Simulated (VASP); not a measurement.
**Adsorption of HI on the (0 0 1) face of WS2**

Wanted: the adsorption energy and geometry of HI on the (0 0 1) face of WS2. The molecule starts over a hollow site, tilted. The start is a cell from a database of measured crystal structures.

Program: VASP 6.6.1. Level of theory: LDA, no spin polarisation; plane waves and PAW (S, W), in the first sound run; inputs show where later runs differ. Results are calculated unless marked as measured.

**1. The starting structure**

The cell holds 12 atoms: 8 S and 4 W. Its edges and angles: a = 6.316 Å, b = 6.316 Å, c = 22.501 Å, α = 90.0°, β = 90.0°, γ = 120.0°. It derives from WS2. the (0 0 1) slab of WS2, cut from the database cell. Vacuum lies along c.

As a file:

```cif
data_structure
_symmetry_space_group_name_H-M 'P 1'
_symmetry_Int_Tables_number 1
_cell_length_a 6.3160
_cell_length_b 6.3160
_cell_length_c 22.5009
_cell_angle_alpha 90.000
_cell_angle_beta 90.000
_cell_angle_gamma 120.000
_cell_volume 777.35
loop_
_atom_site_label
_atom_site_type_symbol
_atom_site_fract_x
_atom_site_fract_y
_atom_site_fract_z
_atom_site_occupancy
S1 S 0.66667 0.33333 0.33776 1
S2 S 0.66667 0.83333 0.33776 1
S3 S 0.16667 0.33333 0.33776 1
S4 S 0.16667 0.83333 0.33776 1
S5 S 0.66667 0.33333 0.47689 1
S6 S 0.66667 0.83333 0.47689 1
S7 S 0.16667 0.33333 0.47689 1
S8 S 0.16667 0.83333 0.47689 1
W9 W 0.33333 0.16667 0.40816 1
W10 W 0.33333 0.66667 0.40816 1
W11 W 0.83333 0.16667 0.40816 1
W12 W 0.83333 0.66667 0.40816 1
```

**2. Relaxing the slab**

The free atoms relax, while those held by selective dynamics keep their cut positions.

Contents of INCAR:

```
SYSTEM = WS2
PREC = Normal
ENCUT = 300
EDIFF = 1E-05
NELM = 120
ISMEAR = 0
SIGMA = 0.05
LREAL = Auto
ALGO = Fast
GGA = CA
NBANDS = 48
LORBIT = 11
LWAVE = .FALSE.
LCHARG = .FALSE.
NCORE = 4
IBRION = 2
NSW = 40
ISIF = 2
EDIFFG = -0.03
POTIM = 0.4
MAXMIX = 40
IDIPOL = 3
LDIPOL = .TRUE.
DIPOL = 0.5 0.5 0.408
```

Contents of POSCAR:

```
WS2
1.0
    6.3160015371      0.0000000000      0.0000000000
   -3.1580007687      5.4698177815      0.0000000000
    0.0000000000      0.0000000000     22.5008553070
S W
8 4
Selective dynamics
Direct
    0.6666666700      0.3333333300      0.3377649400  F F F
    0.6666666700      0.8333333300      0.3377649400  F F F
    0.1666666700      0.3333333300      0.3377649400  F F F
    0.1666666700      0.8333333300      0.3377649400  F F F
    0.6666666700      0.3333333300      0.4768865500  T T T
    0.6666666700      0.8333333300      0.4768865500  T T T
    0.1666666700      0.3333333300      0.4768865500  T T T
    0.1666666700      0.8333333300      0.4768865500  T T T
    0.3333333300      0.1666666700      0.4081611900  T T T
    0.3333333300      0.6666666700      0.4081611900  T T T
    0.8333333300      0.1666666700      0.4081611900  T T T
    0.8333333300      0.6666666700      0.4081611900  T T T
```

Contents of KPOINTS:

```
Automatic mesh
0
Gamma
3 3 1
0 0 0
```

PAW data sets: S and W (LDA family, release 64).

Started as:

```sh
$ mpirun -np 4 vasp_std
```

What it wrote:

```text
[banner, memory and clock lines left out]
running    4 mpi-ranks, on    1 nodes
 distrk:  each k-point on    4 cores,    1 groups
 distr:  one band on    4 cores,    1 groups

 POSCAR found type information on POSCAR S W
 POSCAR found :  2 types and      12 ions
 LDA part: xc-table for (Slater(with rela. corr.)+CA(PZ))
 , standard interpolation
 POSCAR, INCAR and KPOINTS ok, starting setup
 FFT: planning ... GRIDC
 FFT: planning ... GRID_SOFT
 FFT: planning ... GRID
 WAVECAR not read
 entering main loop
       N       E                     dE             d eps       ncg     rms          rms(c)
DAV:   1     0.492893410136E+03    0.49289E+03   -0.19085E+04   288   0.734E+02
DAV:   2    -0.304782035154E+02   -0.52337E+03   -0.50953E+03   424   0.200E+02
DAV:   3    -0.108039898196E+03   -0.77562E+02   -0.77127E+02   352   0.879E+01
DAV:   4    -0.110409675525E+03   -0.23698E+01   -0.23495E+01   408   0.183E+01
DAV:   5    -0.110478710510E+03   -0.69035E-01   -0.68871E-01   408   0.267E+00    0.597E+01
RMM:   6    -0.105413141267E+03    0.50656E+01   -0.16704E+01   296   0.120E+01    0.245E+01
RMM:   7    -0.104723737968E+03    0.68940E+00   -0.40642E+00   288   0.720E+00    0.114E+01
RMM:   8    -0.104807899326E+03   -0.84161E-01   -0.18032E+00   296   0.429E+00    0.274E+00
RMM:   9    -0.104769610705E+03    0.38289E-01   -0.28740E-01   290   0.233E+00    0.217E+00
RMM:  10    -0.104773953982E+03   -0.43433E-02   -0.97581E-02   317   0.919E-01    0.159E+00
RMM:  11    -0.104774316779E+03   -0.36280E-03   -0.16715E-02   320   0.419E-01    0.587E-01
RMM:  12    -0.104775345797E+03   -0.10290E-02   -0.51735E-03   344   0.206E-01    0.360E-01
RMM:  13    -0.104775598077E+03   -0.25228E-03   -0.22665E-03   295   0.158E-01    0.234E-01
RMM:  14    -0.104776309291E+03   -0.71121E-03   -0.90678E-04   299   0.103E-01    0.641E-02
RMM:  15    -0.104777436161E+03   -0.11269E-02   -0.40042E-04   294   0.705E-02    0.477E-02
RMM:  16    -0.104777826709E+03   -0.39055E-03   -0.23097E-04   285   0.415E-02    0.646E-02
RMM:  17    -0.104778164009E+03   -0.33730E-03   -0.15166E-04   289   0.386E-02    0.424E-02
RMM:  18    -0.104778280502E+03   -0.11649E-03   -0.59905E-05   252   0.225E-02    0.266E-02
RMM:  19    -0.104778406670E+03   -0.12617E-03   -0.21287E-05   192   0.162E-02    0.550E-03
RMM:  20    -0.104778431450E+03   -0.24780E-04   -0.64755E-06   180   0.871E-03    0.502E-03
RMM:  21    -0.104778438670E+03   -0.72195E-05   -0.17397E-06   163   0.514E-03
   1 F= -.10477844E+03 E0= -.10477844E+03  d E =-.104778E+03
 curvature:   0.00 expect dE= 0.000E+00 dE for cont linesearch  0.000E+00
 trial: gam= 0.00000 g(F)=  0.581E-01 g(S)=  0.000E+00 ort = 0.000E+00 (trialstep = 0.100E+01)
 search vector abs. value=  0.581E-01
 bond charge predicted
       N       E                     dE             d eps       ncg     rms          rms(c)
DAV:   1    -0.104799008676E+03   -0.20577E-01   -0.58843E+00   336   0.815E+00    0.114E+00
RMM:   2    -0.104852618304E+03   -0.53610E-01   -0.21502E-01   296   0.149E+00    0.324E+00
RMM:   3    -0.104804031302E+03    0.48587E-01   -0.12412E-01   292   0.105E+00    0.669E-01
RMM:   4    -0.104801761575E+03    0.22697E-02   -0.58881E-02   293   0.723E-01    0.380E-01
RMM:   5    -0.104802032483E+03   -0.27091E-03   -0.51632E-03   290   0.323E-01    0.182E-01
RMM:   6    -0.104802308770E+03   -0.27629E-03   -0.24776E-03   312   0.146E-01    0.567E-02
RMM:   7    -0.104802258439E+03    0.50330E-04   -0.44121E-04   296   0.796E-02    0.625E-02
RMM:   8    -0.104802271967E+03   -0.13528E-04   -0.17298E-04   292   0.405E-02    0.235E-02
RMM:   9    -0.104802259718E+03    0.12249E-04   -0.45364E-05   228   0.213E-02    0.203E-02
RMM:  10    -0.104802260072E+03   -0.35442E-06   -0.10731E-05   182   0.114E-02
   2 F= -.10480226E+03 E0= -.10480226E+03  d E =-.238214E-01
[...]
3 F= -.10480306E+03 E0= -.10480306E+03  d E =-.246170E-01
[...]
4 F= -.10481682E+03 E0= -.10481682E+03  d E =-.137649E-01
 trial-energy change:   -0.013765  1 .order   -0.013773   -0.017206   -0.010340
 step:   2.4285(harm=  2.4285)  dis= 0.00000  next Energy=  -104.824613 (dE=-0.216E-01)
 bond charge predicted
       N       E                     dE             d eps       ncg     rms          rms(c)
DAV:   1    -0.104816747506E+03    0.82370E-04   -0.25311E+00   288   0.541E+00    0.933E-01
RMM:   2    -0.104822637253E+03   -0.58897E-02   -0.77476E-02   288   0.124E+00    0.289E-01
RMM:   3    -0.104824292910E+03   -0.16557E-02   -0.16279E-02   310   0.518E-01    0.636E-02
RMM:   4    -0.104824824702E+03   -0.53179E-03   -0.44638E-03   365   0.234E-01    0.923E-02
RMM:   5    -0.104824855949E+03   -0.31248E-04   -0.32033E-04   320   0.609E-02    0.595E-02
RMM:   6    -0.104824874957E+03   -0.19007E-04   -0.45991E-05   226   0.237E-02    0.671E-02
RMM:   7    -0.104824872184E+03    0.27724E-05   -0.98487E-06   180   0.121E-02
   5 F= -.10482487E+03 E0= -.10482487E+03  d E =-.218165E-01
 curvature:  -1.58 expect dE=-0.848E-06 dE for cont linesearch -0.799E-06
 trial: gam= 0.00000 g(F)=  0.537E-06 g(S)=  0.000E+00 ort =-0.108E-03 (trialstep = 0.126E+01)
 search vector abs. value=  0.537E-06
 reached required accuracy - stopping structural energy minimisation
```

Elapsed: 62 s, on 4 MPI ranks of Intel Xeon Platinum 8375C at 2.90GHz (Ice Lake), shared host; peak memory 0.59 GiB; 4.1 min of CPU time.

The logs omit lines about the potential files and the build; timing stands in the text.

OUTCAR, selected parts (step 2):

```text
ion  position               nearest neighbor table
   1  0.667  0.333  0.338-  11 2.42   9 2.42  12 2.42
   2  0.667  0.833  0.338-  12 2.42  10 2.42  11 2.42
   3  0.167  0.333  0.338-   9 2.42  11 2.42  10 2.42
   4  0.167  0.833  0.338-  10 2.42  12 2.42   9 2.42
   5  0.667  0.333  0.477-  11 2.39   9 2.39  12 2.39
   6  0.667  0.833  0.477-  12 2.39  10 2.39  11 2.39
   7  0.167  0.333  0.477-   9 2.39  11 2.39  10 2.39
   8  0.167  0.833  0.477-  10 2.39  12 2.39   9 2.39
   9  0.333  0.167  0.408-   7 2.39   5 2.39   8 2.39   3 2.42   1 2.42   4 2.42  12 3.16  12 3.16
                            11 3.16  11 3.16  10 3.16  10 3.16
  10  0.333  0.667  0.408-   8 2.39   6 2.39   7 2.39   4 2.42   2 2.42   3 2.42  11 3.16  11 3.16
                            12 3.16  12 3.16   9 3.16   9 3.16
  11  0.833  0.167  0.408-   5 2.39   7 2.39   6 2.39   1 2.42   3 2.42   2 2.42  10 3.16  10 3.16
                             9 3.16   9 3.16  12 3.16  12 3.16
  12  0.833  0.667  0.408-   6 2.39   8 2.39   5 2.39   2 2.42   4 2.42   1 2.42   9 3.16   9 3.16
                            10 3.16  10 3.16  11 3.16  11 3.16

  LATTYP: Found a hexagonal cell.
 ALAT       =     6.3160015371
 C/A-ratio  =     3.5625158061

 Subroutine GETGRP returns: Found  6 space group operations
 (whereof  6 operations were pure point group operations)

The static configuration has the point symmetry C_3v.

 Found      3 irreducible k-points:

   k-points           NKPTS =      3   k-points in BZ     NKDIM =      3   number of bands    NBANDS=     48

   dimension x,y,z NGX =    28 NGY =   28 NGZ =   96
   dimension x,y,z NGXF=    56 NGYF=   56 NGZF=  192

   ENCUT  =  300.0 eV  22.05 Ry    4.70 a.u.   8.92  8.92 31.78*2*pi/ulx,y,z

   NELECT =      72.0000    total number of electrons

 k-points in reciprocal lattice and weights: Automatic mesh
   0.00000000  0.00000000  0.00000000       0.111
   0.33333333 -0.00000000  0.00000000       0.667
   0.33333333  0.33333333  0.00000000       0.222

 dipolmoment           0.000000      0.000000      0.001711 electrons x Angstroem

 average (electrostatic) potential at core
       1 -94.6130       2 -94.6130       3 -94.6130       4 -94.6130       5 -94.6097
       6 -94.6097       7 -94.6097       8 -94.6097       9 -48.7147      10 -48.7147
      11 -48.7147      12 -48.7147

 E-fermi :  -2.5417

 k-point     1 :       0.0000    0.0000    0.0000
  band No.  band energies     occupation
    ...
     32      -4.0128      2.00000
     33      -3.7040      2.00000
     34      -3.7040      2.00000
     35      -3.7040      2.00000
     36      -2.8351      2.00000
     37       0.0796      0.00000
     38       0.0796      0.00000
     39       0.0796      0.00000
     40       0.1744      0.00000
     41       0.1744      0.00000
    ...

 k-point     2 :       0.3333   -0.0000    0.0000
  band No.  band energies     occupation
    ...
     32      -4.1263      2.00000
     33      -4.0294      2.00000
     34      -3.4282      2.00000
     35      -3.4282      2.00000
     36      -3.1571      2.00000
     37      -0.3528      0.00000
     38      -0.1941      0.00000
     39      -0.1940      0.00000
     40      -0.1780      0.00000
     41      -0.1540      0.00000
    ...

 k-point     3 :       0.3333    0.3333    0.0000
  band No.  band energies     occupation
    ...
     32      -4.0644      2.00000
     33      -3.6839      2.00000
     34      -3.6839      2.00000
     35      -3.6839      2.00000
     36      -2.8182      2.00000
     37      -0.9777      0.00000
     38      -0.7287      0.00000
     39      -0.7287      0.00000
     40      -0.7287      0.00000
     41       0.0667      0.00000
    ...

  Total       -4.9670648     -4.9670648     -0.4824121      0.0000000     -0.0000000     -0.0000000
  in kB      -10.2375562    -10.2375562     -0.9942936      0.0000000     -0.0000000     -0.0000000
  external PRESSURE =      -7.1564686 kB  Pullay stress =       0.0000000 kB

  energy-cutoff  :      300.00
  volume of cell :      777.35
      direct lattice vectors                 reciprocal lattice vectors
     6.316001537  0.000000000  0.000000000     0.158328017  0.091410723  0.000000000
    -3.158000769  5.469817781  0.000000000     0.000000000  0.182821447  0.000000000
     0.000000000  0.000000000 22.500855307     0.000000000  0.000000000  0.044442755

 POSITION                                       TOTAL-FORCE (eV/Angst)
 -----------------------------------------------------------------------------------
      3.15800      1.82327      7.60000         0.000000     -0.000000     -0.002627
      1.57900      4.55818      7.60000        -0.000000     -0.000000     -0.002627
      0.00000      1.82327      7.60000        -0.000000     -0.000000     -0.002627
     -1.57900      4.55818      7.60000        -0.000000     -0.000000     -0.002627
      3.15800      1.82327     10.69663         0.000000      0.000000      0.001435
      1.57900      4.55818     10.69663         0.000000      0.000000      0.001435
      0.00000      1.82327     10.69663         0.000000      0.000000      0.001435
     -1.57900      4.55818     10.69663         0.000000      0.000000      0.001435
      1.57900      0.91164      9.14821        -0.000000     -0.000000      0.001192
     -0.00000      3.64655      9.14821        -0.000000     -0.000000      0.001192
      4.73700      0.91164      9.14821        -0.000000     -0.000000      0.001192
      3.15800      3.64655      9.14821        -0.000000     -0.000000      0.001192
 -----------------------------------------------------------------------------------
    total drift:                               -0.000131      0.000075     -0.019540

  FREE ENERGIE OF THE ION-ELECTRON SYSTEM (eV)
  ---------------------------------------------------
  free  energy   TOTEN  =      -104.8248721841 eV

  energy  without entropy=     -104.8248721841  energy(sigma->0) =     -104.82487218

 reached required accuracy - stopping structural energy minimisation

 vacuum level on the upper side and lower side of the slab         3.170         3.167

 total charge
# of ion       s       p       d       tot
------------------------------------------
    1        1.357   2.367   0.000   3.724
    2        1.357   2.367   0.000   3.724
    3        1.357   2.367   0.000   3.724
    4        1.357   2.367   0.000   3.724
    5        1.357   2.367   0.000   3.723
    6        1.357   2.367   0.000   3.723
    7        1.357   2.367   0.000   3.723
    8        1.357   2.367   0.000   3.723
    9        0.573   0.728   4.383   5.684
   10        0.573   0.728   4.383   5.684
   11        0.573   0.728   4.383   5.684
   12        0.573   0.728   4.383   5.684
--------------------------------------------------
tot         13.147  21.847  17.530  52.523
```

This run has no spin polarisation, although W can carry a moment. The gap is read on the k-mesh alone, so it is an upper bound where the band edges lie off the mesh. The data set W keeps the semicore shell frozen, which is cheaper and a little less accurate. The run keeps the 6 symmetry operations of its start, so it cannot find a distortion of lower symmetry.

Step by step:

```
step  energy less that of the first step (eV)  largest force (eV/Å)
   1                                   0.0000                0.6127
   2                                  -0.0238                0.3966
   3                                  -0.0246                0.3382
   4                                  -0.0384                0.2027
   5                                  -0.0464                0.0014
```

The atoms that moved most (Å):

```
atom     dx     dy      dz  length
 W12  0.000  0.000  -0.036   0.036
 W11  0.000  0.000  -0.036   0.036
 W10  0.000  0.000  -0.036   0.036
  W9  0.000  0.000  -0.036   0.036
  S8  0.000  0.000  -0.034   0.034
  S7  0.000  0.000  -0.034   0.034
  S6  0.000  0.000  -0.034   0.034
  S5  0.000  0.000  -0.034   0.034
```

The relaxed structure:

```xyz
12
Lattice="6.3160 0.0000 0.0000 -3.1580 5.4698 0.0000 0.0000 0.0000 22.5009" Properties=species:S:1:pos:R:3
S     3.1580    1.8233    7.6000
S     1.5790    4.5582    7.6000
S     0.0000    1.8233    7.6000
S    -1.5790    4.5582    7.6000
S     3.1580    1.8233   10.6966
S     1.5790    4.5582   10.6966
S     0.0000    1.8233   10.6966
S    -1.5790    4.5582   10.6966
W     1.5790    0.9116    9.1482
W     0.0000    3.6465    9.1482
W     4.7370    0.9116    9.1482
W     3.1580    3.6465    9.1482
```

A gap read on the k-mesh alone can miss the band edges.

This step gave:

- electronic cycles: 53
- electrons: 72
- free energy (TOTEN): -104.8249 eV
- Fermi energy: -2.542 eV
- metallic: no
- dipole moment: 0, 0, 0.001711 e·Å
- gap on the k-mesh: 1.841 eV
- least direct gap on the k-mesh: 1.841 eV

The run ended after 5 ionic steps, 0.046 eV below its first step, once the forces on the free atoms met EDIFFG = -0.03.

[end of part 1 of 6]

[Lines on the potential files, build, host, timing and source positions are cut from VASP's logs without a mark.]

[Logs are printed without paths, hosts, clocks, repeated set-up lines and the standing remarks that a program may print on its own settings, such as how far it seeks lower states.]

[Hosts, paths, dates, database ids (printed as entryN), source tags and the programs' standing remarks are cut or masked in the printed files.]

[Runs that stopped without an error message from VASP are left out.]

[In band tables of VASP the shares of atoms and orbitals are scaled to a sum of 1 inside the atoms' spheres.]
